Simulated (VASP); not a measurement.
# SrB6 (Pm-3m) in VASP: further runs

The runs below take SrB6 through single point, relaxation of cell and atoms, with PBE+D3(BJ).

Everything below comes from runs of VASP 6.6.1. Logs are shortened: lines on timing, memory, paths and dates and some standing lists are left out, and cuts for length are marked.

## Step 1: Starting point

It takes space group Pm-3m (No. 221, cubic). Conventional cell: a = 4.197 Å, b = 4.197 Å, c = 4.197 Å, α = 90.00°, β = 90.00°, γ = 90.00°. Sr (site symmetry m-3m) has 24 B at 3.09 Å as nearest neighbours. B (site symmetry 4mm) is surrounded by 5 B at 1.71 to 1.76 Å.

## Step 2: Single point, PBE+D3(BJ) (relaxed again under DFT PBE+D3(BJ), scalar-relativistic, plane waves, PAW)

The input, INCAR:

```
SYSTEM = SrB6
PREC = Accurate
ENCUT = 520
EDIFF = 1E-6
ISMEAR = 0
SIGMA = 0.01
LREAL = .FALSE.
LASPH = .TRUE.
NELM = 100
ALGO = Normal
ISIF = 2
LWAVE = .FALSE.
LCHARG = .TRUE.
GGA = PE
IVDW = 12
LELF = .TRUE.
LVHAR = .TRUE.
NBANDS = 23
```

The input, KPOINTS:

```
regular mesh
0
G
  8 8 8
  0 0 0
```

The input, POSCAR:

```
SrB6
1.0
    4.1659198110      0.0000000000      0.0000000000
    0.0000000000      4.1659198110      0.0000000000
    0.0000000000      0.0000000000      4.1659198110
Sr B
1 6
Direct
    0.0000000000      0.0000000000      0.0000000000
    0.5000000000      0.5000000000      0.2026892138
    0.5000000000      0.5000000000      0.7973107862
    0.2026892138      0.5000000000      0.5000000000
    0.7973107862      0.5000000000      0.5000000000
    0.5000000000      0.2026892138      0.5000000000
    0.5000000000      0.7973107862      0.5000000000
```

Potentials or basis: VASP PAW PBE potentials, release 64 (Sr_sv, B).

Started as:

```bash
cat potpaw_PBE.64/Sr_sv/POTCAR potpaw_PBE.64/B/POTCAR > POTCAR
mpirun -np 1 vasp_std > vasp.out
```

OUTCAR:

```text
SYSTEM = SrB6
   PREC = Accurate
   ENCUT = 520
   EDIFF = 1E-6
   ISMEAR = 0
   LREAL = .FALSE.
   LASPH = .TRUE.
   NELM = 100
   ISIF = 2
   GGA = PE
   IVDW = 12
 IVDW          = 12

 ion  position               nearest neighbor table
   1  0.000  0.000  0.000-   2 3.06   3 3.06   2 3.06   3 3.06   2 3.06   3 3.06   2 3.06   3 3.06
                             6 3.06   7 3.06   4 3.06   5 3.06   4 3.06   5 3.06   4 3.06   5 3.06
   2  0.500  0.500  0.203-   3 1.69   4 1.75   5 1.75   6 1.75   7 1.75   1 3.06   1 3.06   1 3.06
                             1 3.06
   3  0.500  0.500  0.797-   2 1.69   4 1.75   5 1.75   6 1.75   7 1.75   1 3.06   1 3.06   1 3.06
                             1 3.06
   4  0.203  0.500  0.500-   5 1.69   3 1.75   2 1.75   6 1.75   7 1.75   1 3.06   1 3.06   1 3.06
                             1 3.06
   5  0.797  0.500  0.500-   4 1.69   3 1.75   2 1.75   6 1.75   7 1.75   1 3.06   1 3.06   1 3.06
                             1 3.06
   6  0.500  0.203  0.500-   7 1.69   3 1.75   4 1.75   5 1.75   2 1.75   1 3.06   1 3.06   1 3.06
                             1 3.06
   7  0.500  0.797  0.500-   6 1.69   3 1.75   4 1.75   5 1.75   2 1.75   1 3.06   1 3.06   1 3.06
                             1 3.06

  LATTYP: Found a simple cubic cell.
 ALAT       =     4.1659198110

  Lattice vectors:

 A1 = (   4.1659198110,   0.0000000000,   0.0000000000)
 A2 = (   0.0000000000,   4.1659198110,   0.0000000000)
 A3 = (   0.0000000000,   0.0000000000,   4.1659198110)

Analysis of symmetry for initial positions (statically):
=====================================================================
 Subroutine PRICEL returns:
 Original cell was already a primitive cell.

 Routine SETGRP: Setting up the symmetry group for a
 simple cubic supercell.

 Subroutine GETGRP returns: Found 48 space group operations
 (whereof 48 operations were pure point group operations)
 out of a pool of 48 trial point group operations.

The static configuration has the point symmetry O_h .

Analysis of symmetry for dynamics (positions and initial velocities):
=====================================================================
 Subroutine PRICEL returns:
 Original cell was already a primitive cell.

 Routine SETGRP: Setting up the symmetry group for a
 simple cubic supercell.

 Subroutine GETGRP returns: Found 48 space group operations
 (whereof 48 operations were pure point group operations)
 out of a pool of 48 trial point group operations.

The dynamic configuration has the point symmetry O_h .

 Subroutine INISYM returns: Found 48 space group operations
 (whereof 48 operations are pure point group operations),
 and found     1 'primitive' translations

----------------------------------------------------------------------------------------

                                     Primitive cell

  volume of cell :      72.2991

  direct lattice vectors                    reciprocal lattice vectors
     4.165919811  0.000000000  0.000000000     0.240043027  0.000000000  0.000000000
     0.000000000  4.165919811  0.000000000     0.000000000  0.240043027  0.000000000
     0.000000000  0.000000000  4.165919811     0.000000000  0.000000000  0.240043027

  length of vectors
     4.165919811  4.165919811  4.165919811     0.240043027  0.240043027  0.240043027

  position of ions in fractional coordinates (direct lattice)
     0.000000000  0.000000000  0.000000000
     0.500000000  0.500000000  0.202689214
     0.500000000  0.500000000  0.797310786
     0.202689214  0.500000000  0.500000000
     0.797310786  0.500000000  0.500000000
     0.500000000  0.202689214  0.500000000
     0.500000000  0.797310786  0.500000000

  ion indices of the primitive-cell ions
   primitive index   ion index
                 1           1
                 2           2
                 3           3
                 4           4
                 5           5
                 6           6
                 7           7

----------------------------------------------------------------------------------------

 KPOINTS: regular mesh

Automatic generation of k-mesh.
 Grid dimensions read from file:
 generate k-points for:    8    8    8

 Generating k-lattice:

  Cartesian coordinates                     Fractional coordinates (reciprocal lattice)
     0.030005378  0.000000000  0.000000000     0.125000000  0.000000000  0.000000000
     0.000000000  0.030005378  0.000000000     0.000000000  0.125000000  0.000000000
     0.000000000  0.000000000  0.030005378     0.000000000  0.000000000  0.125000000

  Length of vectors
     0.030005378  0.030005378  0.030005378

  Shift w.r.t. Gamma in fractional coordinates (k-lattice)
     0.000000000  0.000000000  0.000000000

 Subroutine IBZKPT returns following result:
 ===========================================

 Found     35 irreducible k-points:

 Following reciprocal coordinates:
            Coordinates               Weight
  0.000000  0.000000  0.000000      1.000000
  0.125000  0.000000  0.000000      6.000000
  0.250000  0.000000  0.000000      6.000000
  0.375000  0.000000  0.000000      6.000000
  0.500000  0.000000  0.000000      3.000000
  0.125000  0.125000  0.000000     12.000000
[... 16 lines left out ...]
  0.375000  0.375000  0.125000     24.000000
  0.500000  0.375000  0.125000     24.000000
 [... further k-points ...]
   k-points           NKPTS =     35   k-points in BZ     NKDIM =     35   number of bands    NBANDS=     23
   number of dos      NEDOS =    301   number of ions     NIONS =      7
   total plane-waves  NPLWV =  32768
   dimension x,y,z NGX =    32 NGY =   32 NGZ =   32
   dimension x,y,z NGXF=    64 NGYF=   64 NGZF=   64
   ions per type =               1   6
   NGX,Y,Z   is equivalent  to a cutoff of  12.77, 12.77, 12.77 a.u.
   NGXF,Y,Z  is equivalent  to a cutoff of  25.54, 25.54, 25.54 a.u.
 SYSTEM =  SrB6
   PREC   = accura    normal or accurate (medium, high low for compatibility)
   ISTART =      0    job   : 0-new  1-cont  2-samecut
   ICHARG =      2    charge: 1-file 2-atom 10-const
   ISPIN  =      1    spin polarized calculation?
   LNONCOLLINEAR =      F non collinear calculations
   LSORBIT =      F    spin-orbit coupling
   LASPH  =      T    aspherical Exc in radial PAW
   ENCUT  =  520.0 eV  38.22 Ry    6.18 a.u.   7.75  7.75  7.75*2*pi/ulx,y,z
   NELM   =    100;   NELMIN=  2; NELMDL= -5     # of ELM steps
   EDIFF  = 0.1E-05   stopping-criterion for ELM
   LREAL  =      F    real-space projection
   EDIFFG = 0.1E-04   stopping-criterion for IOM
   NSW    =      0    number of steps for IOM
   IBRION =     -1    ionic relax: 0-MD 1-quasi-New 2-CG
   NFREE  =      0    steps in history (QN), initial steepest desc. (CG)
   ISIF   =      2    stress and relaxation
   ISYM   =      2    0-nonsym 1-usesym 2-fastsym
   POTIM  = 0.5000    time-step for ionic-motion
   TEBEG  =    0.0;   TEEND  =   0.0 temperature during run
   PSTRESS=    0.0 pullay stress
   NELECT =      28.0000    total number of electrons
   NUPDOWN=      -1.0000    fix difference up-down
   EMIN   =  10.00;   EMAX   =-10.00  energy-range for DOS
   EFERMI =   0.00;   METHOD = LEGACY
   ISMEAR =     0;   SIGMA  =   0.01  broadening in eV -4-tet -1-fermi 0-gaus
   EFERMI_NEDOS =   21; number of points for ismear=-14 and -15
   IALGO  =     38    algorithm
   IMIX   =      4    mixing-type and parameters
     AMIX     =   0.40;   BMIX     =  1.00
     AMIX_MAG =   1.60;   BMIX_MAG =  1.00
  volume/ion in A,a.u.               =      10.33        69.70
  Fermi-wavevector in a.u.,A,eV,Ry     =   1.193301  2.255012 19.374245  1.423967
  Thomas-Fermi vector in A             =   2.329318
   LORBIT       =      0    0 simple, 1 ext, 2 COOP (PROOUT), +10 PAW based schemes
   GGA     = PE    functional components
   LHFCALC =     F    Hartree Fock is set to
   AEXX    =    0.0000 exact exchange contribution
   IVDW    =    12    specifies the selected vdW correction
   LEPSILON=     F    determine dielectric tensor
   LRPA    =     F    only Hartree local field effects (RPA)
 non-spin polarized calculation
 Gauss-broadening in eV      SIGMA  =   0.01
  energy-cutoff  :      520.00
  volume of cell :       72.30
 maximum number of plane-waves:      1964
 NGX is ok and might be reduce to    32
   NGX = 15   NGY = 15   NGZ = 15

 number of electron      28.0000001 magnetization

 Free energy of the ion-electron system (eV)
  ---------------------------------------------------
  ext. energy  EPLUGINS =         0.00000000
  ---------------------------------------------------
  free energy    TOTEN  =       -44.99617601 eV

  energy without entropy =      -44.99617600  energy(sigma->0) =      -44.99617600

 E-fermi :   4.5618     XC(G=0): -10.7429

 val. band max:        4.5301069687   @ k =   0.3750   0.0000   0.0000
 cond. band min:       4.5924407048   @ k =   0.5000   0.0000   0.0000
 fundamental gap:      0.0623337361
 Fermi energy:         4.5618049050

 k-point     1 :       0.0000    0.0000    0.0000
  band No.  band energies     occupation
      1     -30.1236      2.00000
      2     -12.1682      2.00000
      3     -12.1682      2.00000
      4     -12.1682      2.00000
      5      -9.7360      2.00000
      6      -2.0939      2.00000
[... 15 lines left out ...]
     22      11.1317      0.00000
     23      11.4945      0.00000

 k-point     2 :       0.1250    0.0000    0.0000
  band No.  band energies     occupation
      1     -30.1224      2.00000
      2     -12.2210      2.00000
      3     -12.1632      2.00000
      4     -12.1632      2.00000
      5      -9.6537      2.00000
      6      -2.9010      2.00000
[... 15 lines left out ...]
     22      10.8359      0.00000
     23      10.8910      0.00000

 k-point     3 :       0.2500    0.0000    0.0000
  band No.  band energies     occupation
      1     -30.1194      2.00000
      2     -12.3399      2.00000
      3     -12.1511      2.00000
      4     -12.1511      2.00000
      5      -9.4530      2.00000
      6      -3.8258      2.00000
[... 15 lines left out ...]
     22      10.8657      0.00000
     23      11.1001      0.00000

 k-point     4 :       0.3750    0.0000    0.0000
  band No.  band energies     occupation
      1     -30.1163      2.00000
      2     -12.4489      2.00000
      3     -12.1389      2.00000
      4     -12.1389      2.00000
      5      -9.2432      2.00000
      6      -4.4798      2.00000
[... 15 lines left out ...]
     22      11.9840      0.00000
     23      12.3325      0.00000

 k-point     5 :       0.5000    0.0000    0.0000
  band No.  band energies     occupation
      1     -30.1151      2.00000
      2     -12.4917      2.00000
      3     -12.1339      2.00000
      4     -12.1339      2.00000
      5      -9.1515      2.00000
      6      -4.7200      2.00000
[... 434 lines left out ...]
 k-point    22 :       0.5000    0.2500    0.1250
  band No.  band energies     occupation
      1     -30.1097      2.00000
      2     -12.4147      2.00000
      3     -12.2445      2.00000
      4     -12.1511      2.00000
      5      -9.1404      2.00000
      6      -4.2564      2.00000
[... 15 lines left out ...]
     22      12.4110      0.00000
     23      12.6509      0.00000

 k-point    23 :       0.3750    0.3750    0.1250
  band No.  band energies     occupation
      1     -30.1080      2.00000
      2     -12.3514      2.00000
      3     -12.3257      2.00000
      4     -12.1446      2.00000
      5      -9.1468      2.00000
      6      -3.8687      2.00000
[... 15 lines left out ...]
     22      12.2286      0.00000
     23      12.8726      0.00000

 k-point    24 :       0.5000    0.3750    0.1250
  band No.  band energies     occupation
      1     -30.1068      2.00000
      2     -12.3716      2.00000
      3     -12.3219      2.00000
      4     -12.1395      2.00000
      5      -9.1324      2.00000
      6      -3.9650      2.00000
[... 15 lines left out ...]
     22      12.9495      0.00000
     23      13.0567      0.00000

 [... further k-points ...]

------------------------ aborting loop because EDIFF is reached ----------------------------------------

 Edisp (eV)   -1.57399

 E8    (eV) :    -0.6381

  FORCE on cell =-STRESS in cart. coord.  units (eV):
  Direction    XX          YY          ZZ          XY          YZ          ZX
  --------------------------------------------------------------------------------------
  -------------------------------------------------------------------------------------
  Total       0.08791     0.08791     0.08791     0.00000    -0.00000     0.00000
  in kB       1.94823     1.94823     1.94823     0.00000    -0.00000     0.00000
  external pressure =        1.95 kB  Pullay stress =        0.00 kB

 VOLUME and BASIS-vectors are now :
 -----------------------------------------------------------------------------
  energy-cutoff  :      520.00
  volume of cell :       72.30
      direct lattice vectors                 reciprocal lattice vectors
     4.165919811  0.000000000  0.000000000     0.240043027  0.000000000  0.000000000
     0.000000000  4.165919811  0.000000000     0.000000000  0.240043027  0.000000000
     0.000000000  0.000000000  4.165919811     0.000000000  0.000000000  0.240043027

 POSITION                                       TOTAL-FORCE (eV/Angst)
 -----------------------------------------------------------------------------------
      0.00000      0.00000      0.00000         0.000000      0.000000      0.000000
      2.08296      2.08296      0.84439         0.000000     -0.000000     -0.016028
      2.08296      2.08296      3.32153         0.000000      0.000000      0.016028
      0.84439      2.08296      2.08296        -0.016028     -0.000000      0.000000
      3.32153      2.08296      2.08296         0.016028      0.000000     -0.000000
      2.08296      0.84439      2.08296         0.000000     -0.016028     -0.000000
      2.08296      3.32153      2.08296        -0.000000      0.016028      0.000000
 -----------------------------------------------------------------------------------
    total drift:                               -0.000000     -0.000000     -0.000000

  FREE ENERGIE OF THE ION-ELECTRON SYSTEM (eV)
  ---------------------------------------------------
  free  energy   TOTEN  =       -46.5701688489 eV

  energy  without entropy=      -46.5701688433  energy(sigma->0) =      -46.57016885
```

Run time: 49 s. Hardware: 1 thread of Intel Xeon Platinum 8488C (Sapphire Rapids), shared host; peak memory 0.21 GiB.

What came out:

- Free energy: -46.5702 eV
- Pressure: 0.2 GPa
- Largest force: 0.016 eV/Å
- Band gap on the k mesh: 0.06 eV, indirect (least direct gap 0.16 eV)
- Dispersion energy per atom: -0.225 eV

Forces on the atoms (eV/Å):
```
Sr   0.000  0.000  0.000
B    0.000  0.000 -0.016
B    0.000  0.000  0.016
B   -0.016  0.000  0.000
B    0.016  0.000  0.000
B    0.000 -0.016  0.000
B    0.000  0.016  0.000
```

Levels at points of the mesh, in eV from the valence-band top:
| k point | band 10 | band 11 | band 12 | band 13 | band 14 | band 15 | band 16 | band 17 | band 18 | band 19 |
| --- | --- | --- | --- | --- | --- | --- | --- | --- | --- | --- |
| (0.00, 0.00, 0.00) | -5.26 | -5.26 | -0.31 | -0.31 | -0.31 | 2.81 | 2.81 | 2.81 | 4.13 | 4.13 |
| (0.50, 0.00, 0.00) | -4.84 | -2.13 | -2.13 | -1.69 | -0.10 | 0.06 | 3.62 | 3.62 | 4.65 | 5.15 |
| (0.50, 0.50, 0.00) | -4.71 | -2.70 | -2.70 | -1.38 | -1.38 | 3.44 | 3.44 | 5.37 | 5.40 | 5.80 |
| (0.50, 0.50, 0.50) | -3.78 | -3.78 | -1.00 | -1.00 | -1.00 | 5.50 | 5.62 | 6.86 | 6.86 | 6.86 |

A k mesh can miss the band edges.

(Part 1 of 2 ends here.)
